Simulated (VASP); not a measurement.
# Li3Cu (I4/mmm) in VASP: notebook

The runs below take Li3Cu through single point, relaxation of cell and atoms, with PBEsol+D3(BJ), LDA, PBEsol.

Program: VASP 6.6.1. These are calculated values, not measurements. Logs are shortened: lines on timing, memory, paths and dates and some standing lists are left out, and cuts for length are marked.

### 1 The cell of the first run

Symmetry: I4/mmm, No. 139, tetragonal system. Conventional cell: a = 3.975 Å, b = 3.975 Å, c = 6.733 Å, α = 90.00°, β = 90.00°, γ = 90.00°. Within 3.4 Å of Li (site symmetry -4m2) lie 10 Li at 2.60 to 3.37 Å and 4 Cu at 2.60 Å. Li (site symmetry 4/mmm) has 8 Li at 2.60 Å and 6 Cu at 2.81 to 3.37 Å within 3.4 Å. Cu (site symmetry 4/mmm) has 14 Li at 2.60 to 3.37 Å within 3.4 Å.

### 2 Single point, PBEsol+D3(BJ)

Input file INCAR:

```
SYSTEM = Li3Cu
PREC = Accurate
ENCUT = 750
EDIFF = 1E-6
ISMEAR = -1
SIGMA = 0.1
LREAL = .FALSE.
LASPH = .TRUE.
NELM = 120
ALGO = Normal
ISIF = 2
LWAVE = .FALSE.
LCHARG = .TRUE.
GGA = PS
IVDW = 12
LELF = .TRUE.
LVHAR = .TRUE.
NBANDS = 18
GGA_COMPAT = .FALSE.
```

Input file KPOINTS:

```
Automatic mesh
0
G
  7 7 7
  0 0 0
```

Input file POSCAR:

```
Li3Cu
1.0
   -1.9876816927      1.9876816927      3.3663347787
    1.9876816927     -1.9876816927      3.3663347787
    1.9876816927      1.9876816927     -3.3663347787
Li Cu
3 1
Direct
    0.7500000000      0.2500000000      0.5000000000
    0.2500000000      0.7500000000      0.5000000000
    0.5000000000      0.5000000000      0.0000000000
    0.0000000000      0.0000000000      0.0000000000
```

Potentials or basis: VASP PAW PBE potentials, release 64 (Li_sv, Cu).

Launch:

```console
$ cat potpaw_PBE.64/Li_sv/POTCAR potpaw_PBE.64/Cu/POTCAR > POTCAR
$ mpirun -np 1 vasp_std > vasp.out
```

OUTCAR:

```text
SYSTEM = Li3Cu
   PREC = Accurate
   ENCUT = 750
   EDIFF = 1E-6
   ISMEAR = -1
   LREAL = .FALSE.
   LASPH = .TRUE.
   NELM = 120
   ISIF = 2
   GGA = PS
   IVDW = 12
 IVDW          = 12

 ion  position               nearest neighbor table
   1  0.750  0.250  0.500-   4 2.60   4 2.60   4 2.60   4 2.60
   2  0.250  0.750  0.500-   4 2.60   4 2.60   4 2.60   4 2.60
   3  0.500  0.500  0.000-
   4  0.000  0.000  0.000-   1 2.60   2 2.60   1 2.60   2 2.60   1 2.60   2 2.60   1 2.60   2 2.60

  LATTYP: Found a body centered tetragonal cell.
 ALAT       =     3.9753633854
 C/A-ratio  =     1.6935985229

  Lattice vectors:

 A1 = (  -1.9876816927,   1.9876816927,   3.3663347787)
 A2 = (   1.9876816927,  -1.9876816927,   3.3663347787)
 A3 = (   1.9876816927,   1.9876816927,  -3.3663347787)

Analysis of symmetry for initial positions (statically):
=====================================================================
 Subroutine PRICEL returns:
 Original cell was already a primitive cell.

 Routine SETGRP: Setting up the symmetry group for a
 body centered tetragonal supercell.

 Subroutine GETGRP returns: Found 16 space group operations
 (whereof 16 operations were pure point group operations)
 out of a pool of 16 trial point group operations.

The static configuration has the point symmetry D_4h.

Analysis of symmetry for dynamics (positions and initial velocities):
=====================================================================
 Subroutine PRICEL returns:
 Original cell was already a primitive cell.

 Routine SETGRP: Setting up the symmetry group for a
 body centered tetragonal supercell.

 Subroutine GETGRP returns: Found 16 space group operations
 (whereof 16 operations were pure point group operations)
 out of a pool of 16 trial point group operations.

The dynamic configuration has the point symmetry D_4h.

 Subroutine INISYM returns: Found 16 space group operations
 (whereof 16 operations are pure point group operations),
 and found     1 'primitive' translations

----------------------------------------------------------------------------------------

                                     Primitive cell

  volume of cell :      53.1999

  direct lattice vectors                    reciprocal lattice vectors
    -1.987681693  1.987681693  3.366334779     0.000000000  0.251549331  0.148529494
     1.987681693 -1.987681693  3.366334779     0.251549331  0.000000000  0.148529494
     1.987681693  1.987681693 -3.366334779     0.251549331  0.251549331  0.000000000

  length of vectors
     4.385654668  4.385654668  4.385654668     0.292126816  0.292126816  0.355744475

  position of ions in fractional coordinates (direct lattice)
     0.750000000  0.250000000  0.500000000
     0.250000000  0.750000000  0.500000000
     0.500000000  0.500000000  0.000000000
     0.000000000  0.000000000  0.000000000

  ion indices of the primitive-cell ions
   primitive index   ion index
                 1           1
                 2           2
                 3           3
                 4           4

----------------------------------------------------------------------------------------

 KPOINTS: Automatic mesh

Automatic generation of k-mesh.
 Grid dimensions read from file:
 generate k-points for:    7    7    7

 Generating k-lattice:

  Cartesian coordinates                     Fractional coordinates (reciprocal lattice)
     0.000000000  0.035935619  0.021218499     0.142857143  0.000000000  0.000000000
     0.035935619  0.000000000  0.021218499     0.000000000  0.142857143  0.000000000
     0.035935619  0.035935619  0.000000000     0.000000000  0.000000000  0.142857143

  Length of vectors
     0.041732402  0.041732402  0.050820639

  Shift w.r.t. Gamma in fractional coordinates (k-lattice)
     0.000000000  0.000000000  0.000000000

 Subroutine IBZKPT returns following result:
 ===========================================

 Found     40 irreducible k-points:

 Following reciprocal coordinates:
            Coordinates               Weight
  0.000000  0.000000  0.000000      1.000000
  0.142857 -0.000000  0.000000      8.000000
  0.285714  0.000000  0.000000      8.000000
  0.428571 -0.000000  0.000000      8.000000
  0.142857  0.142857  0.000000      8.000000
  0.285714  0.142857  0.000000     16.000000
[... 16 lines left out ...]
 -0.142857  0.285714  0.142857      8.000000
 -0.428571  0.428571  0.142857      8.000000
 [... further k-points ...]
   k-points           NKPTS =     40   k-points in BZ     NKDIM =     40   number of bands    NBANDS=     18
   number of dos      NEDOS =    301   number of ions     NIONS =      4
   total plane-waves  NPLWV =  64000
   dimension x,y,z NGX =    40 NGY =   40 NGZ =   40
   dimension x,y,z NGXF=    80 NGYF=   80 NGZF=   80
   ions per type =               3   1
   NGX,Y,Z   is equivalent  to a cutoff of  15.16, 15.16, 15.16 a.u.
   NGXF,Y,Z  is equivalent  to a cutoff of  30.33, 30.33, 30.33 a.u.
 SYSTEM =  Li3Cu
   PREC   = accura    normal or accurate (medium, high low for compatibility)
   ISTART =      0    job   : 0-new  1-cont  2-samecut
   ICHARG =      2    charge: 1-file 2-atom 10-const
   ISPIN  =      1    spin polarized calculation?
   LNONCOLLINEAR =      F non collinear calculations
   LSORBIT =      F    spin-orbit coupling
   LASPH  =      T    aspherical Exc in radial PAW
   ENCUT  =  750.0 eV  55.12 Ry    7.42 a.u.   9.79  9.79  9.79*2*pi/ulx,y,z
   NELM   =    120;   NELMIN=  2; NELMDL= -5     # of ELM steps
   EDIFF  = 0.1E-05   stopping-criterion for ELM
   LREAL  =      F    real-space projection
[... 7 lines left out ...]
   TEBEG  =    0.0;   TEEND  =   0.0 temperature during run
   PSTRESS=    0.0 pullay stress
   NELECT =      20.0000    total number of electrons
   NUPDOWN=      -1.0000    fix difference up-down
   EMIN   =  10.00;   EMAX   =-10.00  energy-range for DOS
   EFERMI =   0.00;   METHOD = LEGACY
   ISMEAR =    -1;   SIGMA  =   0.10  broadening in eV -4-tet -1-fermi 0-gaus
   EFERMI_NEDOS =   21; number of points for ismear=-14 and -15
   IALGO  =     38    algorithm
   IMIX   =      4    mixing-type and parameters
     AMIX     =   0.40;   BMIX     =  1.00
     AMIX_MAG =   1.60;   BMIX_MAG =  1.00
  volume/ion in A,a.u.               =      13.30        89.75
  Fermi-wavevector in a.u.,A,eV,Ry     =   1.181538  2.232784 18.994182  1.396033
  Thomas-Fermi vector in A             =   2.317810
   LORBIT       =      0    0 simple, 1 ext, 2 COOP (PROOUT), +10 PAW based schemes
   GGA     = PS    functional components
   LHFCALC =     F    Hartree Fock is set to
   AEXX    =    0.0000 exact exchange contribution
   IVDW    =    12    specifies the selected vdW correction
   LEPSILON=     F    determine dielectric tensor
   LRPA    =     F    only Hartree local field effects (RPA)
 non-spin polarized calculation
  energy-cutoff  :      750.00
  volume of cell :       53.20
 maximum number of plane-waves:      2502
   NGX = 19   NGY = 19   NGZ = 19

 number of electron      20.0000000 magnetization

 Free energy of the ion-electron system (eV)
  ---------------------------------------------------
  ext. energy  EPLUGINS =         0.00000000
  ---------------------------------------------------
  free energy    TOTEN  =        -9.98410690 eV

  energy without entropy =       -9.94347370  energy(sigma->0) =       -9.96379030

 E-fermi :   2.9488     XC(G=0):  -9.1706

 val. band max:        2.9405525841   @ k =  -0.2857   0.4286   0.1429
 cond. band min:       2.9507573999   @ k =   0.4286   0.4286   0.0000
 fundamental gap:      0.0102048158
 Fermi energy:         2.9487698901

 k-point     1 :       0.0000    0.0000    0.0000
  band No.  band energies     occupation
      1     -42.3740      2.00000
      2     -42.0417      2.00000
      3     -42.0120      2.00000
      4      -2.4479      2.00000
      5       0.0654      2.00000
      6       0.1343      2.00000
[... 10 lines left out ...]
     17      11.2090      0.00000
     18      12.3479      0.00000

 k-point     2 :       0.1429   -0.0000    0.0000
  band No.  band energies     occupation
      1     -42.3728      2.00000
      2     -42.0409      2.00000
      3     -42.0138      2.00000
      4      -2.2616      2.00000
      5       0.0840      2.00000
      6       0.1241      2.00000
[... 10 lines left out ...]
     17      11.0778      0.00000
     18      11.3223      0.00000

 k-point     3 :       0.2857    0.0000    0.0000
  band No.  band energies     occupation
      1     -42.3700      2.00000
      2     -42.0382      2.00000
      3     -42.0189      2.00000
      4      -1.7301      2.00000
      5       0.0783      2.00000
      6       0.1301      2.00000
[... 10 lines left out ...]
     17      11.3773      0.00000
     18      11.9967      0.00000

 k-point     4 :       0.4286   -0.0000    0.0000
  band No.  band energies     occupation
      1     -42.3678      2.00000
      2     -42.0331      2.00000
      3     -42.0258      2.00000
      4      -1.0604      2.00000
      5       0.0355      2.00000
      6       0.1677      2.00000
[... 10 lines left out ...]
     17      12.7794      0.00000
     18      14.4179      0.00000

 k-point     5 :       0.1429    0.1429    0.0000
  band No.  band energies     occupation
      1     -42.3711      2.00000
      2     -42.0405      2.00000
      3     -42.0157      2.00000
      4      -1.9824      2.00000
      5       0.1093      2.00000
      6       0.1340      2.00000
[... 10 lines left out ...]
     17      11.6026      0.00000
     18      13.1219      0.00000

 k-point     6 :       0.2857    0.1429    0.0000
  band No.  band energies     occupation
      1     -42.3685      2.00000
      2     -42.0380      2.00000
      3     -42.0204      2.00000
      4      -1.3736      2.00000
      5       0.0882      2.00000
      6       0.1632      2.00000
[... 10 lines left out ...]
     17      12.9517      0.00000
     18      13.6732      0.00000

 k-point     7 :       0.4286    0.1429    0.0000
  band No.  band energies     occupation
      1     -42.3670      2.00000
      2     -42.0329      2.00000
      3     -42.0266      2.00000
      4      -0.7669      2.00000
      5       0.0610      2.00000
      6       0.1394      2.00000
[... 10 lines left out ...]
     17      13.0295      0.00000
     18      13.4072      0.00000

 k-point     8 :      -0.4286    0.1429    0.0000
  band No.  band energies     occupation
      1     -42.3677      2.00000
      2     -42.0329      2.00000
      3     -42.0260      2.00000
      4      -1.0321      2.00000
      5       0.0800      2.00000
      6       0.1236      2.00000
[... 10 lines left out ...]
     17      12.8766      0.00000
     18      15.2313      0.00000
[... 229 lines left out ...]
     17      11.0848      0.00000
     18      12.0297      0.00000

 k-point    20 :       0.2857    0.2857    0.1429
  band No.  band energies     occupation
      1     -42.3655      2.00000
      2     -42.0308      2.00000
      3     -42.0297      2.00000
      4      -0.1044      2.00000
      5       0.0292      2.00000
      6       0.2191      2.00000
[... 10 lines left out ...]
     17      16.4592      0.00000
     18      16.8512      0.00000

 k-point    21 :       0.4286    0.2857    0.1429
  band No.  band energies     occupation
      1     -42.3656      2.00000
      2     -42.0316      2.00000
      3     -42.0287      2.00000
      4      -0.3167      2.00000
      5       0.1500      2.00000
      6       0.1571      2.00000
[... 10 lines left out ...]
     17      16.0590      0.00000
     18      16.7171      0.00000

 k-point    22 :      -0.2857    0.2857    0.1429
  band No.  band energies     occupation
      1     -42.3680      2.00000
      2     -42.0328      2.00000
      3     -42.0258      2.00000
      4      -1.1465      2.00000
      5       0.0851      2.00000
      6       0.0864      2.00000
[... 10 lines left out ...]
     17      13.3094      0.00000
     18      14.4756      0.00000

 k-point    23 :      -0.1429    0.2857    0.1429
  band No.  band energies     occupation
      1     -42.3684      2.00000
      2     -42.0329      2.00000
      3     -42.0255      2.00000
      4      -1.2607      2.00000
      5       0.0527      2.00000
      6       0.1156      2.00000
[... 10 lines left out ...]
     17      11.7927      0.00000
     18      13.7536      0.00000

 k-point    24 :      -0.4286    0.4286    0.1429
  band No.  band energies     occupation
      1     -42.3657      2.00000
      2     -42.0316      2.00000
      3     -42.0289      2.00000
      4      -0.2953      2.00000
      5       0.1185      2.00000
      6       0.1736      2.00000
[... 10 lines left out ...]
     17      13.9672      0.00000
     18      15.2425      0.00000

 [... further k-points ...]

------------------------ aborting loop because EDIFF is reached ----------------------------------------

 Edisp (eV)   -1.11326

 E8    (eV) :    -0.7181

  FORCE on cell =-STRESS in cart. coord.  units (eV):
  Direction    XX          YY          ZZ          XY          YZ          ZX
  --------------------------------------------------------------------------------------
  -------------------------------------------------------------------------------------
  Total      -0.04453    -0.04453    -0.04288     0.00000     0.00000     0.00000
  in kB      -1.34096    -1.34096    -1.29136     0.00000     0.00000     0.00000
  external pressure =       -1.32 kB  Pullay stress =        0.00 kB

 VOLUME and BASIS-vectors are now :
 -----------------------------------------------------------------------------
  energy-cutoff  :      750.00
  volume of cell :       53.20
      direct lattice vectors                 reciprocal lattice vectors
    -1.987681693  1.987681693  3.366334779     0.000000000  0.251549331  0.148529494
     1.987681693 -1.987681693  3.366334779     0.251549331  0.000000000  0.148529494
     1.987681693  1.987681693 -3.366334779     0.251549331  0.251549331  0.000000000

 POSITION                                       TOTAL-FORCE (eV/Angst)
 -----------------------------------------------------------------------------------
     -0.00000      1.98768      1.68317         0.000000      0.000000      0.000000
      1.98768     -0.00000      1.68317        -0.000000     -0.000000     -0.000000
      0.00000      0.00000      3.36633        -0.000000     -0.000000     -0.000000
      0.00000      0.00000      0.00000        -0.000000     -0.000000     -0.000000
 -----------------------------------------------------------------------------------
    total drift:                               -0.000000     -0.000000      0.000000

  FREE ENERGIE OF THE ION-ELECTRON SYSTEM (eV)
  ---------------------------------------------------
  free  energy   TOTEN  =       -11.0973691002 eV

  energy  without entropy=      -11.0567358988  energy(sigma->0) =      -11.07705250
```

It took 84 s on 1 thread of Intel Xeon Platinum 8259CL at 2.50GHz (Skylake/Cascade Lake), shared host; peak memory 0.27 GiB.

Results:

```yaml
Free_energy: -11.0974 eV
Pressure: -0.1 GPa
Band_gap_on_the_k_mesh: zero (bands 10 and 11 overlap by 4.77 eV)
Dispersion_energy_per_atom: -0.278 eV
```

Caveat: the PAW data sets were made with another functional, which shifts forces and pressure a little.

(Continued in part 2 of 3.)
